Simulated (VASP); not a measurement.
# ZrIn (P4/mmm) in VASP: notebook, part 2 of 2

VASP 6.6.1. The steps go on from the part before.

## (3) Single point, PBEsol (strain -0.0300 x Voigt [0, 0, 1, 0, 0, 0])

File INCAR:

```
SYSTEM = ZrIn
  PREC = Accurate
  ENCUT = 520
  EDIFF = 1E-7
  ISMEAR = 0
  SIGMA = 0.15
  LREAL = .FALSE.
  LASPH = .TRUE.
  NELM = 100
  ALGO = Fast
  ISIF = 2
  LWAVE = .FALSE.
  LCHARG = .FALSE.
  GGA = PS
  NBANDS = 20
```

File KPOINTS:

```
Automatic mesh
0
G
  16 16 12
  0 0 0
```

File POSCAR:

```
ZrIn
1.0
    3.1406491600      0.0000000000      0.0000000000
    0.0000000000      3.1406491600      0.0000000000
    0.0000000000      0.0000000000      4.3204776984
Zr In
1 1
Direct
    0.0000000000      0.0000000000      0.0000000000
    0.5000000000      0.5000000000      0.5000000000
```

Potentials or basis: VASP PAW PBE potentials, release 64 (Zr_sv, In_d).

Run with:

```bash
> cat potpaw_PBE.64/Zr_sv/POTCAR potpaw_PBE.64/In_d/POTCAR > POTCAR
> mpirun -np 1 vasp_std > vasp.out
```

It took 10 min on 1 thread of Intel Xeon Platinum 8259CL at 2.50GHz (Skylake/Cascade Lake), shared host; peak memory 0.37 GiB.

It converged, with:

```yaml
Free_energy: -12.8538 eV
Pressure: -0.2 GPa
Band_gap_on_the_k_mesh: zero (an odd number of electrons rules out a gap without spin polarisation)
```

Stress tensor (GPa, compression positive):
```
-0.64  0.00  0.00
 0.00 -0.64  0.00
 0.00  0.00  0.66
```

Levels at points of the mesh, in eV from the Fermi level:
```tsv
k point	band 9	band 10	band 11	band 12	band 13	band 14	band 15	band 16	band 17	band 18
(0.00, 0.00, 0.00)	-14.06	-9.05	-1.66	-1.10	0.02	2.88	2.88	4.34	6.33	6.33
(0.50, 0.00, 0.00)	-14.00	-5.05	-4.56	-2.05	-0.64	1.68	3.08	5.55	5.90	6.83
(0.50, 0.50, 0.00)	-13.83	-4.03	-0.81	-0.81	0.24	0.34	0.34	3.70	4.58	5.93
(0.00, 0.00, 0.50)	-14.05	-7.51	-4.99	-1.12	0.79	1.68	1.68	4.31	9.19	9.57
(0.50, 0.00, 0.50)	-13.99	-5.74	-2.67	-1.09	-0.94	2.13	2.14	2.96	4.48	7.31
(0.50, 0.50, 0.50)	-13.83	-3.07	-2.84	-2.84	-0.84	2.53	4.18	5.16	5.16	5.94
```

Caveat: the cell differs from its parent crystal (strain -0.0300 x Voigt [0, 0, 1, 0, 0, 0]); the PAW data sets were made with another functional, which shifts forces and pressure a little; spin-orbit coupling is left out, which moves the levels of the heavy elements.

## (4) Single point, PBEsol (strain +0.0100 x Voigt [0, 0, 1, 0, 0, 0])

File INCAR:

```
PREC = Accurate
ENCUT = 520
EDIFF = 1E-7
ISMEAR = 0
SIGMA = 0.15
LREAL = F
LASPH = T
NELM = 60
ALGO = Fast
ISIF = 2
LWAVE = F
LCHARG = T
GGA = PS
LELF = T
LVHAR = T
NBANDS = 20
```

File KPOINTS:

```
Automatic mesh
0
Gamma
  16 16 12
```

Edit POSCAR of step 3 so:

```diff
@@ -4,3 +4,3 @@
     0.0000000000      3.1406491600      0.0000000000
-    0.0000000000      0.0000000000      4.3204776984
+    0.0000000000      0.0000000000      4.4986417272
 Zr In
```

Run with:

```bash
> cat potpaw_PBE.64/Zr_sv/POTCAR potpaw_PBE.64/In_d/POTCAR > POTCAR
> mpirun -np 1 vasp_std > vasp.out
```

Wall time 9.2 min (1 thread of Intel Xeon Platinum 8259CL at 2.50GHz (Skylake/Cascade Lake), shared host); peak memory 0.38 GiB.

The run converged. Its results:

```yaml
Free_energy: -12.8308 eV
Pressure: -4.0 GPa
Band_gap_on_the_k_mesh: zero (an odd number of electrons rules out a gap without spin polarisation)
```

Stress tensor (GPa, compression positive):
```
-3.60  0.00  0.00
 0.00 -3.60  0.00
 0.00  0.00 -4.89
```

Levels at points of the mesh, in eV from the Fermi level:
| k point | band 9 | band 10 | band 11 | band 12 | band 13 | band 14 | band 15 | band 16 | band 17 | band 18 |
| --- | --- | --- | --- | --- | --- | --- | --- | --- | --- | --- |
| (0.00, 0.00, 0.00) | -14.00 | -8.86 | -1.74 | -1.06 | -0.36 | 2.85 | 2.85 | 4.34 | 6.44 | 6.51 |
| (0.50, 0.00, 0.00) | -13.95 | -4.91 | -4.36 | -2.09 | -0.61 | 1.81 | 3.09 | 5.12 | 5.71 | 6.25 |
| (0.50, 0.50, 0.00) | -13.79 | -3.75 | -0.67 | -0.67 | 0.25 | 0.25 | 0.38 | 3.19 | 4.36 | 5.90 |
| (0.00, 0.00, 0.50) | -14.00 | -7.53 | -4.91 | -1.08 | 0.47 | 1.86 | 1.86 | 4.32 | 9.29 | 9.29 |
| (0.50, 0.00, 0.50) | -13.94 | -5.56 | -2.66 | -1.10 | -0.88 | 1.83 | 2.15 | 3.01 | 3.93 | 7.21 |
| (0.50, 0.50, 0.50) | -13.79 | -2.89 | -2.59 | -2.59 | -0.77 | 2.30 | 4.12 | 5.03 | 5.03 | 5.42 |

Caveat: the cell differs from its parent crystal (strain +0.0100 x Voigt [0, 0, 1, 0, 0, 0]); the cell stands under tension; the PAW data sets were made with another functional, which shifts forces and pressure a little; spin-orbit coupling is left out, which moves the levels of the heavy elements.

## (5) Single point, PBEsol (strain +0.0300 x Voigt [0, 0, 1, 0, 0, 0])

File INCAR:

```
SYSTEM = ZrIn
PREC = Accurate
ENCUT = 520
EDIFF = 1E-7
ISMEAR = 0
SIGMA = 0.15
LREAL = .False.
LASPH = .True.
NELM = 60
ALGO = Fast
ISIF = 2
LWAVE = .False.
LCHARG = .False.
GGA = PS
NBANDS = 20
```

File KPOINTS:

```
Automatic mesh
0
Gamma
  16 16 12
  0 0 0
```

Edit POSCAR of step 4 so:

```diff
@@ -4,3 +4,3 @@
     0.0000000000      3.1406491600      0.0000000000
-    0.0000000000      0.0000000000      4.4986417272
+    0.0000000000      0.0000000000      4.5877237416
 Zr In
```

Run with:

```bash
> cat potpaw_PBE.64/Zr_sv/POTCAR potpaw_PBE.64/In_d/POTCAR > POTCAR
> mpirun -np 1 vasp_std > vasp.out
```

It took 9.3 min on 1 thread of Intel Xeon Platinum 8259CL at 2.50GHz (Skylake/Cascade Lake), shared host; peak memory 0.39 GiB.

The run converged. Its results:

```
Free energy            : -12.7977 eV
Pressure               : -5.6 GPa
Band gap on the k mesh : zero (an odd number of electrons rules out a gap without spin polarisation)
```

Stress tensor (GPa, compression positive):
```
-4.80  0.00  0.00
 0.00 -4.80  0.00
 0.00  0.00 -7.30
```

Levels at points of the mesh, in eV from the Fermi level:
| k point | band 9 | band 10 | band 11 | band 12 | band 13 | band 14 | band 15 | band 16 | band 17 | band 18 |
| --- | --- | --- | --- | --- | --- | --- | --- | --- | --- | --- |
| (0.00, 0.00, 0.00) | -13.98 | -8.77 | -1.78 | -1.05 | -0.53 | 2.84 | 2.84 | 4.34 | 6.06 | 6.59 |
| (0.50, 0.00, 0.00) | -13.93 | -4.85 | -4.26 | -2.09 | -0.60 | 1.86 | 3.10 | 4.91 | 5.60 | 5.99 |
| (0.50, 0.50, 0.00) | -13.77 | -3.63 | -0.61 | -0.61 | 0.22 | 0.22 | 0.45 | 2.96 | 4.27 | 5.87 |
| (0.00, 0.00, 0.50) | -13.98 | -7.53 | -4.88 | -1.07 | 0.33 | 1.95 | 1.95 | 4.32 | 9.11 | 9.34 |
| (0.50, 0.00, 0.50) | -13.93 | -5.47 | -2.65 | -1.11 | -0.86 | 1.71 | 2.15 | 3.04 | 3.67 | 7.17 |
| (0.50, 0.50, 0.50) | -13.77 | -2.80 | -2.47 | -2.47 | -0.74 | 2.21 | 4.10 | 4.96 | 4.96 | 5.15 |

Caveat: the cell differs from its parent crystal (strain +0.0300 x Voigt [0, 0, 1, 0, 0, 0]); the cell stands under tension; the PAW data sets were made with another functional, which shifts forces and pressure a little; spin-orbit coupling is left out, which moves the levels of the heavy elements.

## (6) Single point, PBEsol (strain +0.0400 x Voigt [0, 0, 1, 0, 0, 0])

File INCAR:

```
PREC = Accurate
ENCUT = 520
EDIFF = 1E-6
ISMEAR = 0
SIGMA = 0.15
LREAL = False
LASPH = True
NELM = 80
ALGO = Fast
ISIF = 2
LWAVE = False
LCHARG = True
GGA = PS
LELF = True
LVHAR = True
NBANDS = 20
```

File KPOINTS:

```
Automatic mesh
0
Gamma
  16 16 12
```

Edit POSCAR of step 5 so:

```diff
@@ -4,3 +4,3 @@
     0.0000000000      3.1406491600      0.0000000000
-    0.0000000000      0.0000000000      4.5877237416
+    0.0000000000      0.0000000000      4.6322647488
 Zr In
```

Potentials or basis: VASP PAW PBE potentials, release 64 (Zr_sv, In_d).

Run with:

```bash
> cat potpaw_PBE.64/Zr_sv/POTCAR potpaw_PBE.64/In_d/POTCAR > POTCAR
> mpirun -np 1 vasp_std > vasp.out
```

It took 5.1 min on 1 thread of Intel Xeon Platinum 8259CL at 2.50GHz (Skylake/Cascade Lake), shared host; peak memory 0.38 GiB.

Results (log left out):

```
Free energy            : -12.7764 eV
Pressure               : -6.4 GPa
Band gap on the k mesh : zero (an odd number of electrons rules out a gap without spin polarisation)
```

Stress tensor (GPa, compression positive):
```
-5.34  0.00  0.00
 0.00 -5.34  0.00
 0.00  0.00 -8.40
```

Levels at points of the mesh, in eV from the Fermi level:
| k point | band 11 | band 12 | band 13 | band 14 | band 15 | band 16 |
| --- | --- | --- | --- | --- | --- | --- |
| (0.00, 0.00, 0.00) | -1.81 | -1.05 | -0.61 | 2.83 | 2.83 | 4.34 |
| (0.50, 0.00, 0.00) | -4.21 | -2.09 | -0.59 | 1.88 | 3.10 | 4.81 |
| (0.50, 0.50, 0.00) | -0.57 | -0.57 | 0.20 | 0.20 | 0.48 | 2.85 |
| (0.00, 0.00, 0.50) | -4.86 | -1.07 | 0.27 | 1.99 | 1.99 | 4.32 |
| (0.50, 0.00, 0.50) | -2.64 | -1.12 | -0.84 | 1.65 | 2.16 | 3.05 |
| (0.50, 0.50, 0.50) | -2.41 | -2.41 | -0.73 | 2.17 | 4.09 | 4.94 |

Caveat: the cell differs from its parent crystal (strain +0.0400 x Voigt [0, 0, 1, 0, 0, 0]); the cell stands under tension; the PAW data sets were made with another functional, which shifts forces and pressure a little; spin-orbit coupling is left out, which moves the levels of the heavy elements.

## (7) Overview

```tsv
cell	further INCAR settings	gap on the mesh (eV)	pressure (GPa)
a = 3.141, b = 3.141, c = 4.276 Å, 2 atoms	ALGO = Fast; EDIFF = 1e-06; NBANDS = 20	none	0.9
a = 3.141, b = 3.141, c = 4.320 Å, 2 atoms	ALGO = Fast; EDIFF = 1e-07; NBANDS = 20	none	-0.2
a = 3.141, b = 3.141, c = 4.499 Å, 2 atoms	ALGO = Fast; EDIFF = 1e-07; NBANDS = 20	none	-4.0
a = 3.141, b = 3.141, c = 4.588 Å, 2 atoms	ALGO = Fast; EDIFF = 1e-07; NBANDS = 20	none	-5.6
a = 3.141, b = 3.141, c = 4.632 Å, 2 atoms	ALGO = Fast; EDIFF = 1e-06; NBANDS = 20	none	-6.4
```

Alike in all rows: task single point; level PBEsol; potentials or basis VASP PAW PBE potentials, release 64 (Zr_sv, In_d); no spin polarisation; k mesh 16 × 16 × 12; cutoff (eV) 520; smearing gaussian 0.15 eV.

Caveats: the PAW data sets were made with another functional, which shifts forces and pressure a little; spin-orbit coupling is left out, which moves the levels of the heavy elements; the cell stands under tension (at least some runs).

Total energies depend on the potentials used, so only differences within one code and one set of settings carry meaning.
